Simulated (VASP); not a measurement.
# BaSr3 (Fm-3m) in VASP: notebook, part 2 of 2

VASP 6.6.1. Earlier steps stand in the parts before.

## (3) Single point, PBEsol

This run uses another cell than the first one, of 59.47 Å³/atom.

INCAR

```
PREC     = Accurate       # precision mode
ENCUT    = 520            # plane-wave cutoff, eV
EDIFF    = 1E-7           # SCF threshold, eV
ISMEAR   = 1              # smearing method
SIGMA    = 0.2            # smearing width, eV
LREAL    = False          # projectors in reciprocal space
LASPH    = True           # aspherical terms in the spheres
NELM     = 80             # most SCF steps
ALGO     = Normal         # electronic algorithm
ISIF     = 2              # what is computed and relaxed
LWAVE    = False          # write WAVECAR
LCHARG   = False          # write CHGCAR
GGA      = PS             # functional
NBANDS   = 28             # bands
```

KPOINTS

```
Automatic mesh
0
Gamma
  4 4 4
```

POSCAR

```
BaSr3
1.0
    0.0000000000      4.9179830106      4.9179830106
    4.9179830106      0.0000000000      4.9179830106
    4.9179830106      4.9179830106      0.0000000000
Ba Sr
1 3
Direct
    0.0000000000      0.0000000000      0.0000000000
    0.2500000000      0.2500000000      0.2500000000
    0.7500000000      0.7500000000      0.7500000000
    0.5000000000      0.5000000000      0.5000000000
```

Potentials or basis: VASP PAW PBE potentials, release 64 (Ba_sv, Sr_sv).

Run with:

```bash
$ cat potpaw_PBE.64/Ba_sv/POTCAR potpaw_PBE.64/Sr_sv/POTCAR > POTCAR
$ mpirun -np 1 vasp_std > vasp.out
```

OUTCAR:

```text
PREC = Accurate
   ENCUT = 520
   EDIFF = 1E-7
   ISMEAR = 1
   LREAL = False
   LASPH = True
   NELM = 80
   ISIF = 2
   GGA = PS

 ion  position               nearest neighbor table
   1  0.000  0.000  0.000-   3 4.26   3 4.26   3 4.26   2 4.26   3 4.26   2 4.26   2 4.26   2 4.26
                             4 4.92   4 4.92   4 4.92   4 4.92   4 4.92   4 4.92
   2  0.250  0.250  0.250-   1 4.26   1 4.26   1 4.26   1 4.26   4 4.26   4 4.26   4 4.26   4 4.26
                             3 4.92   3 4.92   3 4.92   3 4.92   3 4.92   3 4.92
   3  0.750  0.750  0.750-   4 4.26   4 4.26   4 4.26   1 4.26   4 4.26   1 4.26   1 4.26   1 4.26
                             2 4.92   2 4.92   2 4.92   2 4.92   2 4.92   2 4.92
   4  0.500  0.500  0.500-   2 4.26   2 4.26   2 4.26   2 4.26   3 4.26   3 4.26   3 4.26   3 4.26
                             1 4.92   1 4.92   1 4.92   1 4.92   1 4.92   1 4.92

  LATTYP: Found a face centered cubic cell.
 ALAT       =     9.8359660212

  Lattice vectors:

 A1 = (   0.0000000000,   4.9179830106,   4.9179830106)
 A2 = (   4.9179830106,   0.0000000000,   4.9179830106)
 A3 = (   4.9179830106,   4.9179830106,   0.0000000000)

Analysis of symmetry for initial positions (statically):
=====================================================================
 Subroutine PRICEL returns:
 Original cell was already a primitive cell.

 Routine SETGRP: Setting up the symmetry group for a
 face centered cubic supercell.

 Subroutine GETGRP returns: Found 48 space group operations
 (whereof 48 operations were pure point group operations)
 out of a pool of 48 trial point group operations.

The static configuration has the point symmetry O_h .

Analysis of symmetry for dynamics (positions and initial velocities):
=====================================================================
 Subroutine PRICEL returns:
 Original cell was already a primitive cell.

 Routine SETGRP: Setting up the symmetry group for a
 face centered cubic supercell.

[... 111 lines left out ...]
     AMIX_MAG =   1.60;   BMIX_MAG =  1.00
  volume/ion in A,a.u.               =      59.47       401.35
  Fermi-wavevector in a.u.,A,eV,Ry     =   0.903576  1.707510 11.108460  0.816449
  Thomas-Fermi vector in A             =   2.026918
   LORBIT       =      0    0 simple, 1 ext, 2 COOP (PROOUT), +10 PAW based schemes
   GGA     = PS    functional components
   LHFCALC =     F    Hartree Fock is set to
   AEXX    =    0.0000 exact exchange contribution
   IVDW    =     0    specifies the selected vdW correction
   LEPSILON=     F    determine dielectric tensor
   LRPA    =     F    only Hartree local field effects (RPA)
 non-spin polarized calculation
 Methfessel and Paxton  Order N= 1 SIGMA  =   0.20
  energy-cutoff  :      520.00
  volume of cell :      237.90
 maximum number of plane-waves:      6434
 NGX is ok and might be reduce to    54
   NGX = 25   NGY = 25   NGZ = 25

 number of electron      39.9999999 magnetization

 Free energy of the ion-electron system (eV)
  ---------------------------------------------------
  ext. energy  EPLUGINS =         0.00000000
  ---------------------------------------------------
  free energy    TOTEN  =        -7.54490524 eV

  energy without entropy =       -7.54289193  energy(sigma->0) =       -7.54423414

 E-fermi :   1.3939     XC(G=0):  -7.3178

 val. band max:        1.3699808862   @ k =  -0.2500   0.2500   0.0000
 cond. band min:       1.5067403118   @ k =   0.2500   0.2500   0.0000
 fundamental gap:      0.1367594256
 Fermi energy:         1.3938701115

 k-point     1 :       0.0000    0.0000    0.0000
  band No.  band energies     occupation
      1     -35.2650      2.00000
      2     -35.2533      2.00000
      3     -35.2506      2.00000
      4     -27.4937      2.00000
      5     -17.2807      2.00000
      6     -17.2807      2.00000
[... 237 lines left out ...]
     27       2.8243     -0.00000
     28       2.9018     -0.00000

------------------------ aborting loop because EDIFF is reached ----------------------------------------

  FORCE on cell =-STRESS in cart. coord.  units (eV):
  Direction    XX          YY          ZZ          XY          YZ          ZX
  --------------------------------------------------------------------------------------
  -------------------------------------------------------------------------------------
  Total       -1.8688347     -1.8688347     -1.8688347      0.0000000      0.0000000      0.0000000
  in kB      -12.5860777    -12.5860777    -12.5860777      0.0000000      0.0000000      0.0000000
  external PRESSURE =     -12.5860777 kB  Pullay stress =       0.0000000 kB

 VOLUME and BASIS-vectors are now :
 -----------------------------------------------------------------------------
  energy-cutoff  :      520.00
  volume of cell :      237.90
      direct lattice vectors                 reciprocal lattice vectors
     0.000000000  4.917983011  4.917983011    -0.101667696  0.101667696  0.101667696
     4.917983011  0.000000000  4.917983011     0.101667696 -0.101667696  0.101667696
     4.917983011  4.917983011  0.000000000     0.101667696  0.101667696 -0.101667696

 POSITION                                       TOTAL-FORCE (eV/Angst)
 -----------------------------------------------------------------------------------
      0.00000      0.00000      0.00000         0.000000     -0.000000      0.000000
      2.45899      2.45899      2.45899        -0.000000     -0.000000     -0.000000
      7.37697      7.37697      7.37697         0.000000      0.000000      0.000000
      4.91798      4.91798      4.91798         0.000000     -0.000000      0.000000
 -----------------------------------------------------------------------------------
    total drift:                                0.000000      0.000000     -0.000000

  FREE ENERGIE OF THE ION-ELECTRON SYSTEM (eV)
  ---------------------------------------------------
  free  energy   TOTEN  =        -7.5449052439 eV

  energy  without entropy=       -7.5428919256  energy(sigma->0) =       -7.54423414
```

Wall time 66 s (1 thread of Intel Xeon Platinum 8488C (Sapphire Rapids), shared host); peak memory 0.38 GiB.

Results:

* Free energy: -7.5449 eV
* Pressure: -1.3 GPa
* Band gap on the k mesh: zero (bands 20 and 21 overlap by 0.14 eV)

Caveat: the PAW data sets were made with another functional, which shifts forces and pressure a little; spin-orbit coupling is left out, which moves the levels of the heavy elements.

## (4) Single point, PBEsol

This run uses another cell than the first one, of 61.02 Å³/atom.

INCAR

```
SYSTEM = BaSr3
PREC = Accurate
ENCUT = 520
EDIFF = 1E-7
ISMEAR = 1
SIGMA = 0.2
LREAL = .FALSE.
LASPH = .TRUE.
NELM = 60
ALGO = Normal
ISIF = 2
LWAVE = .FALSE.
LCHARG = .FALSE.
GGA = PS
NBANDS = 28
```

KPOINTS

```
regular mesh
0
G
  4 4 4
  0 0 0
```

POSCAR

```
BaSr3
1.0
    0.0000000000      4.9601995219      4.9601995219
    4.9601995219      0.0000000000      4.9601995219
    4.9601995219      4.9601995219      0.0000000000
Ba Sr
1 3
Direct
    0.0000000000      0.0000000000      0.0000000000
    0.2500000000      0.2500000000      0.2500000000
    0.7500000000      0.7500000000      0.7500000000
    0.5000000000      0.5000000000      0.5000000000
```

Potentials or basis: VASP PAW PBE potentials, release 64 (Ba_sv, Sr_sv).

Run with:

```bash
$ cat potpaw_PBE.64/Ba_sv/POTCAR potpaw_PBE.64/Sr_sv/POTCAR > POTCAR
$ mpirun -np 1 vasp_std > vasp.out
```

OUTCAR:

```text
SYSTEM = BaSr3
   PREC = Accurate
   ENCUT = 520
   EDIFF = 1E-7
   ISMEAR = 1
   LREAL = .FALSE.
   LASPH = .TRUE.
   NELM = 60
   ISIF = 2
   GGA = PS

 ion  position               nearest neighbor table
   1  0.000  0.000  0.000-   3 4.30   3 4.30   3 4.30   2 4.30   3 4.30   2 4.30   2 4.30   2 4.30

   2  0.250  0.250  0.250-   1 4.30   1 4.30   1 4.30   1 4.30   4 4.30   4 4.30   4 4.30   4 4.30
                             3 4.96   3 4.96   3 4.96   3 4.96   3 4.96   3 4.96
   3  0.750  0.750  0.750-   4 4.30   4 4.30   4 4.30   1 4.30   4 4.30   1 4.30   1 4.30   1 4.30
                             2 4.96   2 4.96   2 4.96   2 4.96   2 4.96   2 4.96
   4  0.500  0.500  0.500-   2 4.30   2 4.30   2 4.30   2 4.30   3 4.30   3 4.30   3 4.30   3 4.30
[... 432 lines left out ...]
  -------------------------------------------------------------------------------------
  Total       -2.2026579     -2.2026579     -2.2026579     -0.0000000     -0.0000000      0.0000000
  in kB      -14.4587320    -14.4587320    -14.4587320     -0.0000000     -0.0000000      0.0000000
  external PRESSURE =     -14.4587320 kB  Pullay stress =       0.0000000 kB

 VOLUME and BASIS-vectors are now :
 -----------------------------------------------------------------------------
  energy-cutoff  :      520.00
  volume of cell :      244.08
      direct lattice vectors                 reciprocal lattice vectors
     0.000000000  4.960199522  4.960199522    -0.100802397  0.100802397  0.100802397
     4.960199522  0.000000000  4.960199522     0.100802397 -0.100802397  0.100802397
     4.960199522  4.960199522  0.000000000     0.100802397  0.100802397 -0.100802397

 POSITION                                       TOTAL-FORCE (eV/Angst)
 -----------------------------------------------------------------------------------
      0.00000      0.00000      0.00000         0.000000      0.000000      0.000000
      2.48010      2.48010      2.48010         0.000000      0.000000      0.000000
      7.44030      7.44030      7.44030        -0.000000     -0.000000     -0.000000
      4.96020      4.96020      4.96020         0.000000      0.000000      0.000000
 -----------------------------------------------------------------------------------
    total drift:                                0.000000      0.000000     -0.000000

  FREE ENERGIE OF THE ION-ELECTRON SYSTEM (eV)
  ---------------------------------------------------
  free  energy   TOTEN  =        -7.4928185081 eV

  energy  without entropy=       -7.4871150253  energy(sigma->0) =       -7.49091735
```

Run time: 60 s. Hardware: 1 thread of Intel Xeon Platinum 8488C (Sapphire Rapids), shared host; peak memory 0.41 GiB.

Results:

```yaml
Free_energy: -7.4928 eV
Pressure: -1.4 GPa
Band_gap_on_the_k_mesh: zero (bands 20 and 21 overlap by 0.14 eV)
```

Caveat: the PAW data sets were made with another functional, which shifts forces and pressure a little; spin-orbit coupling is left out, which moves the levels of the heavy elements.

## (5) Single point, PBEsol

This run uses another cell than the first one, of 62.56 Å³/atom.

Changes to INCAR since step 4:

```diff
@@ -3,3 +3,3 @@
 ENCUT = 520
-EDIFF = 1E-7
+EDIFF = 1E-6
 ISMEAR = 1
@@ -8,3 +8,3 @@
 LASPH = .TRUE.
-NELM = 60
+NELM = 80
 ALGO = Normal
```

KPOINTS

```
Automatic mesh
0
G
  4 4 4
  0 0 0
```

POSCAR

```
BaSr3
1.0
    0.0000000000      5.0017093976      5.0017093976
    5.0017093976      0.0000000000      5.0017093976
    5.0017093976      5.0017093976      0.0000000000
Ba Sr
1 3
Direct
    0.0000000000      0.0000000000      0.0000000000
    0.2500000000      0.2500000000      0.2500000000
    0.7500000000      0.7500000000      0.7500000000
    0.5000000000      0.5000000000      0.5000000000
```

Run with:

```bash
$ cat potpaw_PBE.64/Ba_sv/POTCAR potpaw_PBE.64/Sr_sv/POTCAR > POTCAR
$ mpirun -np 1 vasp_std > vasp.out
```

It took 46 s on 1 thread of Intel Xeon Platinum 8488C (Sapphire Rapids), shared host; peak memory 0.4 GiB.

Results (log left out):

```
Free energy            : -7.4340 eV
Pressure               : -1.6 GPa
Band gap on the k mesh : zero (bands 20 and 21 overlap by 0.13 eV)
```

Levels at points of the mesh, in eV from the Fermi level:
| k point | band 16 | band 17 | band 18 | band 19 | band 20 | band 21 | band 22 | band 23 | band 24 | band 25 |
| --- | --- | --- | --- | --- | --- | --- | --- | --- | --- | --- |
| (0.00, 0.00, 0.00) | -14.15 | -3.34 | -0.17 | -0.17 | 0.10 | 0.10 | 0.10 | 0.53 | 0.53 | 0.53 |
| (0.50, 0.00, 0.00) | -14.15 | -2.02 | -1.96 | -0.04 | -0.04 | 0.36 | 0.36 | 0.46 | 0.49 | 0.90 |
| (0.50, 0.50, 0.00) | -14.15 | -1.65 | -1.58 | -1.11 | -0.73 | 0.30 | 0.30 | 0.98 | 1.00 | 1.00 |

Caveat: the PAW data sets were made with another functional, which shifts forces and pressure a little; spin-orbit coupling is left out, which moves the levels of the heavy elements.

## (6) The runs side by side

| cell | gap on the mesh (eV) | pressure (GPa) |
| --- | --- | --- |
| a = 6.894 Å, angles 60.0°, 4 atoms | none | -1.0 |
| a = 6.955 Å, angles 60.0°, 4 atoms | none | -1.3 |
| a = 7.015 Å, angles 60.0°, 4 atoms | none | -1.4 |
| a = 7.073 Å, angles 60.0°, 4 atoms | none | -1.6 |

Alike in all rows: task single point; level PBEsol; potentials or basis VASP PAW PBE potentials, release 64 (Ba_sv, Sr_sv); no spin polarisation; k mesh 4 × 4 × 4; cutoff (eV) 520; smearing methfessel-paxton 0.2 eV.

Caveats: the PAW data sets were made with another functional, which shifts forces and pressure a little; spin-orbit coupling is left out, which moves the levels of the heavy elements.

Total energies depend on the potentials used, so only differences within one code and one set of settings carry meaning.

The gap in the log of VASP goes by the Fermi energy; the results here count the filled bands.